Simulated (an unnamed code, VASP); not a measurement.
# Cross-check of Cu2O (Cuprite) between VASP and the unnamed code, part 2 of 2

One calculation is typed for both programs; each brings its own data sets. How far apart do they land? The cell is taken from a series of runs on this material, whose earlier steps may have relaxed, scaled, displaced or heated it; both programs get it as it stands.

VASP 6.6.1 and the unnamed code.

So far: The structure; VASP: zone-centre phonons, LDA.

**3. The unnamed code: zone-centre phonons, LDA**

Level of this step: the unnamed code beside VASP: Kohn-Sham DFT, plane waves, LDA (unnamed code).

The unnamed code runs on its PAW soft_1 files.

The same cell, functional (in two slightly different forms) and mesh now go to the unnamed code, which takes its cutoff from its data sets.

File input.yaml:

```yaml
crystal:
  lattice:
    - [4.1647745181, 0.0, 0.0]
    - [0.0, 4.1647745181, 0.0]
    - [0.0, 0.0, 4.1647745181]
  atoms:
    - { symbol: Cu, position: [0.25, 0.25, 0.25] }
    - { symbol: Cu, position: [0.25, 0.75, 0.75] }
    - { symbol: Cu, position: [0.75, 0.75, 0.25] }
    - { symbol: Cu, position: [0.75, 0.25, 0.75] }
    - { symbol: O, position: [0.0, 0.0, 0.0] }
    - { symbol: O, position: [0.5, 0.5, 0.5] }
kpoints:
  mp_grid: { grid: [8, 8, 8] }
hamiltonian:
  xc: lda
  pseudopotentials: { kind: paw, paw: { folder: soft_1 }, xc_functional: pbe }
scf:
  occupations: { method: fixed }
output:
  eigenvalues: true
phonons:
  method: dfpt
```

Command:

```sh
$ dft run input.yaml --threads 8 --pin off --max-ram 16384MiB --backend cpu --events-out ev --progress --plain --runs-dir out
```

Numbers of over 12 decimals in the logs are rounded to 6 here.

The program printed:

```text
Engine: dft, x86_64-unknown-linux-gnu
Pseudopotentials: kind: paw
Pseudopotential: Cu, paw, valence charge 19, recommended cutoff 420 eV (normal), soft_1/Cu.paw
Pseudopotential: O, paw, valence charge 6, recommended cutoff 420 eV (normal), soft_1/O.paw
Functional definition: SPW92
  exchange = slater_x
  correlation = pw_c
Crystal: 6 atoms, lattice volume = 72.239 Å³
Basis set: ecut = 420 eV, 1365 PW (Γ), exchange–correlation on 60×60×60 points (8 copies of the dense FFT grid, shifted against one another)
Bands: 53, of which v1, the nominal top of the filled ones, is band 44 counted from 1 (43 counted from 0)
Symmetry: 48 space group operations
k-points: 150 of 512 (irreducible under 2 space group operations, time reversal used)
Non-local potential: Cu, projectors of the file, l = 0: 3, l = 1: 2, l = 2: 3, l = 3: 1
Non-local potential: O, projectors of the file, l = 0: 2, l = 1: 2, l = 2: 1
PAW form: soft (Blöchl's): semilocal exchange-correlation on the pseudo side does not see the compensation charge
PAW frozen core: Cu, regenerated for the run's functional, and the local potential with it (the file was generated under x = pbe(κ = 0.804, μ = 0.219515), c = pbe(β = 0.066725))
PAW frozen core: O, regenerated for the run's functional, and the local potential with it (the file was generated under x = pbe(κ = 0.804, μ = 0.219515), c = pbe(β = 0.066725))
PAW one-centre angular grid: Cu, 590 points (default); XC on 64 Gauss nodes
PAW one-centre angular grid: O, 110 points (default); XC on 64 Gauss nodes
Initial density: superposition of atomic densities (chi_scale 0.1, normalization cell, long waves kept (reshape's long-wave potential 0.00 eV rms))
Initial wavefunctions: pseudopotential atomic-orbital guess
Functional: x = slater, c = lda
SCF iter   1: F=—  HF=-27331.066676 eV  |F-HF|=—  |Δ(HF+E_count)|=         —  Δρ=9.51e-2  dr2=3.29e0  ethr=3.10e-3  ⟨swp⟩=4.0  Hψ=21554  notcnv=0  defer=761
preconditioner: auto → Resta (q_TF=auto, 2.820 Å⁻¹)  ε∞=11.3  [insulator: Δε(μ)=0.302 eV  Ē_g=10.203 eV  n_scr=26 (ndim 8)  ℏωp=32.7 eV  f_vac=0.000  ε∞_Penn≈11.3]
SCF iter   2: F=—  HF=-27330.756778 eV  |F-HF|=—  |Δ(HF+E_count)|=   3.10e-1  Δρ=2.65e-2  dr2=1.87e-1  ethr=3.10e-3  ⟨swp⟩=2.0  Hψ=13574  notcnv=0  defer=826
SCF iter   3: F=—  HF=-27330.777929 eV  |F-HF|=—  |Δ(HF+E_count)|=   2.12e-2  Δρ=4.57e-2  dr2=7.95e-1  ethr=2.13e-4  ⟨swp⟩=2.1  Hψ=14515  notcnv=0  defer=951
SCF iter   4: F=—  HF=-27330.652711 eV  |F-HF|=—  |Δ(HF+E_count)|=   1.25e-1  Δρ=5.24e-3  dr2=1.18e-2  ethr=2.13e-4  ⟨swp⟩=2.0  Hψ=15264  notcnv=0  defer=1000
SCF iter   5: F=—  HF=-27330.643036 eV  |F-HF|=—  |Δ(HF+E_count)|=   9.67e-3  Δρ=2.33e-3  dr2=2.45e-3  ethr=1.34e-5  ⟨swp⟩=2.0  Hψ=13832  notcnv=0  defer=1035
SCF iter   6: F=—  HF=-27330.645780 eV  |F-HF|=—  |Δ(HF+E_count)|=   2.74e-3  Δρ=8.81e-4  dr2=5.44e-4  ethr=2.78e-6  ⟨swp⟩=2.0  Hψ=11712  notcnv=0  defer=1034
SCF iter   7: F=—  HF=-27330.645713 eV  |F-HF|=—  |Δ(HF+E_count)|=   6.70e-5  Δρ=2.32e-4  dr2=3.17e-5  ethr=6.18e-7  ⟨swp⟩=1.9  Hψ=8119  notcnv=0  defer=498
SCF iter   8: F=—  HF=-27330.645719 eV  |F-HF|=—  |Δ(HF+E_count)|=   6.65e-6  Δρ=1.08e-4  dr2=4.17e-6  ethr=3.61e-8  ⟨swp⟩=2.2  Hψ=11549  notcnv=0  defer=451
SCF iter   9: F=—  HF=-27330.645717 eV  |F-HF|=—  |Δ(HF+E_count)|=   2.27e-6  Δρ=1.03e-5  dr2=6.20e-8  ethr=4.74e-9  ⟨swp⟩=2.0  Hψ=8284  notcnv=0  defer=451
SCF iter  10: F=—  HF=-27330.645717 eV  |F-HF|=—  |Δ(HF+E_count)|=  7.86e-10  Δρ=3.85e-6  dr2=9.57e-9  ethr=7.04e-11  ⟨swp⟩=1.6  Hψ=9000  notcnv=0  defer=451
SCF iter  11: F=—  HF=-27330.645717 eV  |F-HF|=—  |Δ(HF+E_count)|=   1.05e-9  Δρ=4.41e-7  dr2=1.27e-10  ethr=1.09e-11  ⟨swp⟩=2.0  Hψ=9205  notcnv=0  defer=451
SCF iter  12: F=-27330.645717 eV  HF=-27330.645717 eV  |F-HF|=7.28e-12  |Δ(HF+E_count)|=  1.46e-11  Δρ=1.04e-7  dr2=4.14e-12  ethr=1.00e-12  ⟨swp⟩=10.8  Hψ=39057  notcnv=0
SCF 1 converged in 12 iterations: F = -27330.645717 eV  dr2 = 4.14e-12
  greatest PAW one-centre occupation: 1.000 electrons in one spin orbital (limit 2), on the Cu atom at site 1 (counted from 0), in its partial waves of l = 0
DFPT response loops at Γ: preconditioner auto → Resta (q_TF=auto, 2.820 Å⁻¹)  ε∞=9.2 (no band partly filled); β = 1.00, the filter's whole step (`scf.mixing.beta` (0.50) is not read by the response loops at its default; to damp them type it under 1.00, their step now; it binds the ground state too); Broyden in place of MSR1
SCF converged after 12 iterations
Free energy (F): -27330.645717 eV
Harris-Foulkes:  -27330.645717 eV  (|F-HF|=7.28e-12)
Internal energy: -27330.645717 eV  (E = F + TS)
E sigma→0 (E₀):  -27330.645717 eV
Fermi energy:    11.470073 eV
--- Per-component energies (eV) ---
  E_band       = -1796.296272
  E_kinetic    = 1382.746075
  E_local      = -21086.309612  (includes V_loc(G=0)·N_el)
  E_nonlocal   = 3701.747572
  E_hartree    = 8905.899924
  E_xc         = -410.939249
  E_vxc        = -531.157078  (∫ρ·V_xc dr)
  E_paw        = -7295.433478  (= ΣΔE_a)
  E_vpaw       = -3075.128493  (= ΣTr[D̂ρ^β])
  E_aug_tail   = 0.005750  (compensation charges beyond the density's cutoff)
  E_ewald      = -12530.355185
  E_core_change = 1.992487  (= ΣΔE_core)
  E_smearing   = -0.000000  (= −TS)
  E_closure    = -0.000000  (closes the sum)
  Σ components = -27330.645717   (vs F -27330.645717, Δ=0.00e0)
--- Band table (eV; the first three rows and the last of 150) ---
  k-point 0: bands = [... 40 lower, 9.7532, 11.4701, 11.4701, 11.4701, 12.1764, 12.4373, 12.4373, 19.7358, ... 5 higher]
  k-point 1: bands = [... 40 lower, 9.7359, 10.7536, 11.4261, 11.4261, 12.3149, 12.7198, 13.2110, 19.3899, ... 5 higher]
  k-point 2: bands = [... 40 lower, 9.7599, 9.9065, 11.3001, 11.3001, 12.7093, 13.4423, 14.0780, 18.5298, ... 5 higher]
  k-point 149: bands = [... 40 lower, 10.3842, 10.8454, 10.8454, 10.8454, 13.7847, 13.7847, 13.7847, 16.5563, ... 5 higher]
--- Phonons (Γ-DFPT): 2 representative perturbations + reference, on 150 of 512 k-points (Σ response iterations 8) ---
  k mesh reduced under 2 symmetry operations, with k and −k counted as one. Each operation leaves every solved perturbation unchanged. A smaller set is not used because it would not reduce the number of displacements times k-points to solve
  ASR residual: 5.446e-5 → 0.000e0 eV/Å²; symmetrization residual: 2.188e-6 eV/Å²
  ASR residual per site (eV/Å²): 5.45e-5 5.45e-5 5.45e-5 5.45e-5 2.55e-6 2.55e-6
  Γ frequencies (cm⁻¹): 0.00 0.00 0.00 63.60 63.60 63.60 83.80 83.80 152.17 152.17 152.17 375.71 559.25 559.25 559.25 683.02 683.02 683.02
  non-analytic LO–TO correction: not included (Born effective charges unavailable; polar crystals: no LO–TO splitting at Γ)
```

Elapsed: 1.8 min, on 8 threads of AMD EPYC (Zen 3), shared host; peak memory 1.9 GiB.

The column dr2 measures how far the density is from self-consistency, as an energy; F and HF (Harris–Foulkes) agree once it is small.

**4. Side by side**

Known differences besides the potentials themselves: the two LDA forms differ slightly; fixed occupations in the unnamed code, narrow Gaussian smearing in VASP; the data sets hold 88 valence electrons in the unnamed code (on its PAW soft_1 files) and 56 in VASP; the cutoff is 420 eV in the unnamed code and 600 eV in VASP; VASP's log shows a relativistic correction to its local exchange, the unnamed code's none. Total energies have different zeros and are not compared.

Both answers:

```csv
quantity,unnamed code,VASP,difference
optical mode 1 to 3 (cm⁻¹),63.6,64.6,-1.54 %
optical mode 4 to 5 (cm⁻¹),83.8,84.8,-1.17 %
optical mode 6 to 8 (cm⁻¹),152.2,150.1,+1.36 %
optical mode 9 (cm⁻¹),375.7,387.6,-3.06 %
optical mode 10 to 12 (cm⁻¹),559.2,572.5,-2.31 %
optical mode 13 to 15 (cm⁻¹),683.0,701.1,-2.58 %
```

Modes are paired by rising frequency, not by their patterns, so a pair may set unlike modes beside each other; they are those without the splitting of longitudinal modes.

**5. Summary of results**

```json
{
 "r.m.s. difference of the optical zone-centre modes, each program's sorted by frequency (zone-centre phonons, LDA)": "11 cm⁻¹",
 "difference in optical mode 9 (zone-centre phonons, LDA)": "-3.1 %"
}
```

**Reading.** The r.m.s. difference of the optical zone-centre modes, each program's sorted by frequency is 11 cm⁻¹ (zone-centre phonons, LDA). The data sets hold unlike numbers of valence electrons (88 in the unnamed code and 56 in VASP), so part of the differences may come from the potentials. Among the rows given in per cent, the largest difference of the zone-centre phonons, LDA pair is in optical mode 9, -3.1 %. Such differences can come from data sets, numerical settings and the points named under the comparisons, not from the functional's error against experiment.

[Lines on the potential files, build, host, timing and source positions are cut from VASP's logs without a mark.]

[Logs are printed without paths, hosts, clocks, repeated set-up lines and the standing remarks that a program may print on its own settings, such as how far it seeks lower states.]

[Hosts, paths, dates, database ids (printed as entryN), source tags and the programs' standing remarks are cut or masked in the printed files.]

[VASP runs that did not converge can be left out without a line of their own.]
